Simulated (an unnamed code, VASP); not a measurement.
# BaTiO3 (Barioperovskite): VASP beside the unnamed code, part 3 of 3

Aim: how closely do two programs agree when they are given the same cell, functional and k mesh? The cell is taken from a series of runs on this material, whose earlier steps may have relaxed, scaled, displaced or heated it; both programs get it as it stands.

VASP 6.6.1 and the unnamed code.

So far: The starting structure; VASP: zone-centre phonons, LDA.

## Step 3: unnamed code: zone-centre phonons, LDA

Level of this step: the unnamed code beside VASP: Kohn-Sham DFT, plane waves, LDA (unnamed code).

The unnamed code runs on its PAW soft_1 files.

The same cell, functional (in two slightly different forms) and mesh now go to the unnamed code, which takes its cutoff from its data sets.

The input, input.yaml:

```yaml
crystal:
  lattice:
    - [3.7672227792, 0.0, 0.0]
    - [0.0, 2.8594862412, 2.6870167727]
    - [0.0, -2.8594862412, 2.6870167727]
  atoms:
    - { symbol: O, position: [0.0, 0.4930020717, 0.4930020717] }
    - { symbol: O, position: [0.5, 0.4983270665, 0.9930798355] }
    - { symbol: O, position: [0.5, 0.9930798355, 0.4983270665] }
    - { symbol: Ti, position: [0.5, 0.5099332983, 0.5099332983] }
    - { symbol: Ba, position: [0.0, 0.002537728, 0.002537728] }
kpoints:
  mp_grid: { grid: [8, 8, 8] }
hamiltonian:
  xc: lda
  pseudopotentials: { kind: paw, paw: { folder: soft_1 }, xc_functional: pbe }
scf:
  occupations: { method: fixed }
output:
  eigenvalues: true
phonons:
  method: dfpt
  dielectric: true
  rigid_motions: translations
```

The run is started by

```console
dft run input.yaml --threads 8 --pin off --max-ram 20480MiB --backend cpu --events-out ev --progress --plain --runs-dir out
```

Numbers of over 12 decimals in the logs are rounded to 6 here.

Log:

```text
Engine: dft, aarch64-unknown-linux-gnu
Pseudopotentials: kind: paw
Pseudopotential: O, paw, valence charge 6, recommended cutoff 420 eV (normal), soft_1/O.paw
Pseudopotential: Ti, paw, valence charge 12, recommended cutoff 420 eV (normal), soft_1/Ti.paw
Pseudopotential: Ba, paw, valence charge 10, recommended cutoff 420 eV (normal), soft_1/Ba.paw
Functional definition: SPW92
  exchange = slater_x
  correlation = pw_c
Crystal: 5 atoms, lattice volume = 57.891 Å³
Basis set: ecut = 420 eV, 1121 PW (Γ), exchange–correlation on 54×54×54 points (8 copies of the dense FFT grid, shifted against one another)
Bands: 25, of which v1, the nominal top of the filled ones, is band 20 counted from 1 (19 counted from 0)
Symmetry: 4 space group operations
k-points: 260 of 512 (irreducible under 1 space group operation, time reversal used)
Non-local potential: O, projectors of the file, l = 0: 2, l = 1: 2, l = 2: 1
Non-local potential: Ti, projectors of the file, l = 0: 3, l = 1: 2, l = 2: 3, l = 3: 1
Non-local potential: Ba, projectors of the file, l = 0: 3, l = 1: 2, l = 2: 2, l = 3: 2
PAW form: soft (Blöchl's): semilocal exchange-correlation on the pseudo side does not see the compensation charge
PAW frozen core: O, regenerated for the run's functional, and the local potential with it (the file was generated under x = pbe(κ = 0.804, μ = 0.219515), c = pbe(β = 0.066725))
PAW frozen core: Ti, regenerated for the run's functional, and the local potential with it (the file was generated under x = pbe(κ = 0.804, μ = 0.219515), c = pbe(β = 0.066725))
PAW frozen core: Ba, regenerated for the run's functional, and the local potential with it (the file was generated under x = pbe(κ = 0.804, μ = 0.219515), c = pbe(β = 0.066725))
PAW one-centre angular grid: O, 110 points (default); XC on 64 Gauss nodes
PAW one-centre angular grid: Ti, 590 points (default); XC on 64 Gauss nodes
PAW one-centre angular grid: Ba, 194 points (default); XC on 64 Gauss nodes
Initial density: superposition of atomic densities (chi_scale 0.1, normalization cell, long waves kept (reshape's long-wave potential 0.00 eV rms))
Initial wavefunctions: pseudopotential atomic-orbital guess
Functional: x = slater, c = lda
SCF iter   1: F=—  HF=-9904.775603 eV  |F-HF|=—  |Δ(HF+E_count)|=         —  Δρ=5.21e-2  dr2=1.70e0  ethr=3.10e-3  ⟨swp⟩=5.0  Hψ=25246  notcnv=0  defer=608
preconditioner: auto → Resta (q_TF=auto, 2.565 Å⁻¹)  ε∞=5.4  [insulator: Δε(μ)=2.190 eV  Ē_g=13.210 eV  n_scr=18 (ndim 8)  ℏωp=27.6 eV  f_vac=0.000  ε∞_Penn≈5.4]
SCF iter   2: F=—  HF=-9904.462380 eV  |F-HF|=—  |Δ(HF+E_count)|=   3.13e-1  Δρ=2.41e-2  dr2=3.85e-1  ethr=3.10e-3  ⟨swp⟩=2.9  Hψ=13289  notcnv=0  defer=297
SCF iter   3: F=—  HF=-9904.385848 eV  |F-HF|=—  |Δ(HF+E_count)|=   7.65e-2  Δρ=7.53e-3  dr2=3.64e-2  ethr=9.63e-4  ⟨swp⟩=2.0  Hψ=11129  notcnv=0  defer=571
SCF iter   4: F=—  HF=-9904.380761 eV  |F-HF|=—  |Δ(HF+E_count)|=   5.09e-3  Δρ=6.46e-3  dr2=2.14e-2  ethr=9.10e-5  ⟨swp⟩=2.2  Hψ=10840  notcnv=0  defer=762
SCF iter   5: F=—  HF=-9904.376858 eV  |F-HF|=—  |Δ(HF+E_count)|=   3.90e-3  Δρ=1.29e-3  dr2=6.26e-4  ethr=5.34e-5  ⟨swp⟩=2.0  Hψ=10913  notcnv=0  defer=755
SCF iter   6: F=—  HF=-9904.376924 eV  |F-HF|=—  |Δ(HF+E_count)|=   6.57e-5  Δρ=9.10e-4  dr2=4.23e-4  ethr=1.57e-6  ⟨swp⟩=2.0  Hψ=10880  notcnv=0  defer=778
SCF iter   7: F=—  HF=-9904.376851 eV  |F-HF|=—  |Δ(HF+E_count)|=   7.24e-5  Δρ=1.20e-4  dr2=5.37e-6  ethr=1.06e-6  ⟨swp⟩=2.0  Hψ=9151  notcnv=0  defer=719
SCF iter   8: F=—  HF=-9904.376851 eV  |F-HF|=—  |Δ(HF+E_count)|=   6.20e-7  Δρ=2.70e-5  dr2=4.76e-7  ethr=1.34e-8  ⟨swp⟩=2.7  Hψ=11494  notcnv=0  defer=260
SCF iter   9: F=—  HF=-9904.376850 eV  |F-HF|=—  |Δ(HF+E_count)|=   9.26e-7  Δρ=5.51e-6  dr2=2.23e-8  ethr=1.19e-9  ⟨swp⟩=2.4  Hψ=9488  notcnv=0  defer=260
SCF iter  10: F=—  HF=-9904.376850 eV  |F-HF|=—  |Δ(HF+E_count)|=   3.74e-9  Δρ=9.46e-7  dr2=7.89e-10  ethr=5.58e-11  ⟨swp⟩=2.6  Hψ=10230  notcnv=0  defer=260
SCF iter  11: F=-9904.376850 eV  HF=-9904.376850 eV  |F-HF|=5.82e-11  |Δ(HF+E_count)|=  1.93e-10  Δρ=3.43e-7  dr2=7.08e-11  ethr=1.00e-12  ⟨swp⟩=12.3  Hψ=41511  notcnv=0
SCF 1 converged in 11 iterations: F = -9904.376850 eV  dr2 = 7.08e-11
  greatest PAW one-centre occupation: 0.998 electrons in one spin orbital (limit 2), on the Ti atom at site 3 (counted from 0), in its partial waves of l = 0
NSCF: frozen V_eff on 2 k-points
DFPT response loops at Γ: preconditioner auto → none (the input reference at scf.mixing.eps_inf says where Resta's filter doesn't serve); β = 0.50; Broyden in place of MSR1
── the response to a field inside a basis, on 8×8×8 k-points: an SCF that follows is theirs, and a resumed run solves both again ──
Bands: 21, of which v1, the nominal top of the filled ones, is band 20 counted from 1 (19 counted from 0)
k-points: 80 of 512 (time reversal used)
Initial density: handed on by an earlier stage of this run
Initial wavefunctions: pseudopotential atomic-orbital guess (no wavefunctions were taken with the density)
Eigensolver: Dense (80 Hₖ)
SCF iter   1: F=—  HF=-9904.372611 eV  |F-HF|=—  |Δ(HF+E_count)|=         —  Δρ=4.75e-4  dr2=2.39e-5  ethr=1.00e-1
preconditioner: auto → Resta (q_TF=auto, 2.565 Å⁻¹)  ε∞=7.4  [insulator: Δε(μ)=2.083 eV  Ē_g=10.878 eV  n_scr=18 (ndim 8)  ℏωp=27.6 eV  f_vac=0.000  ε∞_Penn≈7.4]
SCF iter   2: F=—  HF=-9904.372605 eV  |F-HF|=—  |Δ(HF+E_count)|=   6.10e-6  Δρ=2.14e-4  dr2=9.86e-6  ethr=5.98e-8
SCF iter   3: F=—  HF=-9904.372604 eV  |F-HF|=—  |Δ(HF+E_count)|=   1.51e-6  Δρ=1.10e-4  dr2=1.83e-6  ethr=2.47e-8
SCF iter   4: F=-9904.372603 eV  HF=-9904.372603 eV  |F-HF|=3.35e-8  |Δ(HF+E_count)|=   4.39e-7  Δρ=1.27e-5  dr2=5.84e-8  ethr=4.57e-9
SCF 1 converged in 4 iterations: F = -9904.372603 eV  dr2 = 5.84e-8
DFPT response loops at Γ: mixed as the last ones told, above
SCF converged after 11 iterations
Free energy (F): -9904.376850 eV
Harris-Foulkes:  -9904.376850 eV  (|F-HF|=5.82e-11)
Internal energy: -9904.376850 eV  (E = F + TS)
E sigma→0 (E₀):  -9904.376850 eV
Fermi energy:    11.541948 eV
--- Per-component energies (eV) ---
  E_band       = -88.941129
  E_kinetic    = 953.984372
  E_local      = -2060.047999  (includes V_loc(G=0)·N_el)
  E_nonlocal   = 322.745911
  E_hartree    = 799.179038
  E_xc         = -529.505660
  E_vxc        = -553.780282  (∫ρ·V_xc dr)
  E_paw        = -6475.384245  (= ΣΔE_a)
  E_vpaw       = -350.203610  (= ΣTr[D̂ρ^β])
  E_aug_tail   = 0.002300  (compensation charges beyond the density's cutoff)
  E_ewald      = -2916.249803
  E_core_change = 0.899235  (= ΣΔE_core)
  E_smearing   = -0.000000  (= −TS)
  E_closure    = 0.000000  (closes the sum)
  Σ components = -9904.376850   (vs F -9904.376850, Δ=0.00e0)
--- Band table (eV; the first three rows and the last of 260) ---
  k-point 0: bands = [... 16 lower, 10.1654, 11.1916, 11.3297, 11.5359, 13.4158, 13.4378, 13.5550, 16.0928, ... 1 higher]
  k-point 1: bands = [... 16 lower, 9.9941, 10.8914, 11.2159, 11.3326, 13.5041, 13.7272, 13.8379, 16.2514, ... 1 higher]
  k-point 2: bands = [... 16 lower, 9.7434, 10.2232, 10.9814, 11.0506, 13.5652, 14.4249, 14.5174, 16.3064, ... 1 higher]
  k-point 259: bands = [... 16 lower, 9.4644, 11.3472, 11.3595, 11.5419, 16.1379, 16.2697, 16.4614, 18.4508, ... 1 higher]
--- Phonons (Γ-DFPT): 12 representative perturbations + reference, on 260 of 512 k-points (Σ response iterations 39) ---
  k mesh reduced under 1 symmetry operation, with k and −k counted as one. Each operation leaves every solved perturbation unchanged. A smaller set is not considered because the run solves the response to a homogeneous field
  ASR residual: 1.811e-4 → 0.000e0 eV/Å²; symmetrization residual: 2.466e-5 eV/Å²
  ASR residual per site (eV/Å²): 1.72e-4 9.16e-5 9.16e-5 1.81e-4 5.36e-5
  Γ frequencies (cm⁻¹): 0.00 0.00 0.00 21.27 169.73 172.51 200.74 227.22 249.36 291.42 294.55 309.04 492.26 538.14 573.62
  ε∞ (high-frequency dielectric tensor):
        6.733647     0.000000     0.000000
        0.000000     6.583710     0.000000
        0.000000     0.000000     6.285030
  ε⁰ (static dielectric tensor: ions relaxed, cell fixed):
       51.464698    -0.000000     0.000000
       -0.000000  5434.413237     0.000000
        0.000000     0.000000    84.299340
  ε⁰ − ε∞ (ionic part):
       44.731051    -0.000000     0.000000
       -0.000000  5427.829527     0.000000
        0.000000     0.000000    78.014310
  softest optical mode at Γ: 21.27 cm⁻¹; the repairs (sum rule, projections) moved no ω² at Γ by more than (3.04 cm⁻¹)²
  Born effective charges Z* (e; rows j = field, columns β = displacement):
    site 0:
        -6.04744    0.00000   -0.00000
         0.00000   -1.97347    0.00000
         0.00000    0.00000   -2.17157
    site 1:
        -2.19475    0.00000    0.00000
         0.00000   -3.96165    1.51609
         0.00000    1.56640   -3.55394
    site 2:
        -2.19475    0.00000    0.00000
         0.00000   -3.96165   -1.51609
         0.00000   -1.56640   -3.55394
    site 3:
         7.61048    0.00000   -0.00000
         0.00000    7.10807    0.00000
         0.00000    0.00000    6.39609
    site 4:
         2.82647    0.00000   -0.00000
         0.00000    2.78871    0.00000
         0.00000    0.00000    2.88336
  Z* charge neutrality: 2.343e-3 e pre-enforcement
  solved inside a basis spanned on kpoints, on 8×8×8 k-points, its susceptibility summed on 12×12×12: ε∞ is read to err by 2.1e-2, Z* by 4.5e-2 e (field_mesh: kpoints solves on kpoints); Z* is corrected for what the basis lacks
  optical modes at Γ without the LO–TO term, one row a degenerate level:
      ω (cm⁻¹)  modes    IR ((D/Å)²/amu)
[...]
optical modes at Γ + LO–TO along q̂ = [1.0000, 0.0000, 0.0000]:
      ω (cm⁻¹)  modes    IR ((D/Å)²/amu)
[...]
optical modes at Γ + LO–TO along q̂ = [0.0000, 1.0000, 0.0000]:
      ω (cm⁻¹)  modes    IR ((D/Å)²/amu)
[...]
optical modes at Γ + LO–TO along q̂ = [0.0000, 0.0000, 1.0000]:
      ω (cm⁻¹)  modes    IR ((D/Å)²/amu)
[...]
249.36      1            67.8225
        289.46      1             0.0322
        294.55      1             6.6764
        309.04      1             0.0000
        455.28      1             3.7393
        538.14      1             9.8498
        573.62      1            26.3134
        697.11      1            67.6321
```

Wall time 3.4 min (8 threads of Arm Neoverse N1, shared host); peak memory 1.9 GiB.

Reading the cycles: dr2 is the Hartree energy of the density residual (eV), the measure of convergence; HF is the Harris–Foulkes estimate of the energy, which meets the free energy F at convergence.

## Step 4: Differences

Known differences besides the potentials themselves: fixed occupations in the unnamed code, narrow Gaussian smearing in VASP; VASP's response is taken on the typed mesh, the unnamed code refines its own for the field response alone; the cutoff is 420 eV in the unnamed code and 600 eV in VASP; VASP's log shows a relativistic correction to its local exchange, the unnamed code's none. Total energies have different zeros and are not compared.

The two programs side by side:

| quantity | unnamed code | VASP | difference |
| --- | --- | --- | --- |
| ε∞ xx | 6.73 | 6.76 | -0.39 % |
| ε∞ yy | 6.58 | 6.62 | -0.62 % |
| ε∞ zz | 6.29 | 6.31 | -0.45 % |
| Born charge of O1 (mean of the diagonal) (e) | -3.40 | -3.40 | 0.00 |
| Born charge of Ti4 (mean of the diagonal) (e) | 7.04 | 7.07 | -0.03 |
| Born charge of Ba5 (mean of the diagonal) (e) | 2.83 | 2.81 | +0.02 |
| optical mode 1 (cm⁻¹) | 21.3 | 84.5 | -63.2 |
| optical mode 2 (cm⁻¹) | 169.7 | 177.8 | -4.56 % |
| optical mode 3 (cm⁻¹) | 172.5 | 195.0 | -11.53 % |
| optical mode 4 (cm⁻¹) | 200.7 | 210.5 | -4.65 % |
| optical mode 5 (cm⁻¹) | 227.2 | 240.4 | -5.49 % |
| optical mode 6 (cm⁻¹) | 249.4 | 268.3 | -7.04 % |
| optical mode 7 (cm⁻¹) | 291.4 | 306.1 | -4.80 % |
| optical mode 8 (cm⁻¹) | 294.6 | 306.9 | -4.01 % |
| optical mode 9 (cm⁻¹) | 309.0 | 321.8 | -3.97 % |
| optical mode 10 (cm⁻¹) | 492.3 | 502.4 | -2.02 % |
| optical mode 11 (cm⁻¹) | 538.1 | 545.1 | -1.28 % |
| optical mode 12 (cm⁻¹) | 573.6 | 586.2 | -2.15 % |

Modes are paired by rising frequency, not by their patterns, so a pair may set unlike modes beside each other; they are those without the splitting of longitudinal modes.

## Step 5: Summary of results

```yaml
r_m_s_difference_of_the_optical_zone_centre_modes_each_program_s_sorted_by_frequency_zone_centre_phonons_lda: 22 cm⁻¹
difference_in_optical_mode_3_zone_centre_phonons_lda: -11.5 %
```

In words: The r.m.s. difference of the optical zone-centre modes, each program's sorted by frequency is 22 cm⁻¹ (zone-centre phonons, LDA). Among the rows given in per cent, the largest difference of the zone-centre phonons, LDA pair is in optical mode 3, -11.5 %. What causes the difference of the zone-centre phonons, LDA pair stays open here. How closely two codes agree says nothing of how well the functional describes the real material.

[Lines on the potential files, build, host, timing and source positions are cut from VASP's logs without a mark.]

[Logs are printed without paths, hosts, clocks, repeated set-up lines and the standing remarks that a program may print on its own settings, such as how far it seeks lower states.]

[Hosts, paths, dates, database ids (printed as entryN), source tags and the programs' standing remarks are cut or masked in the printed files.]

[VASP runs that did not converge can be left out without a line of their own.]
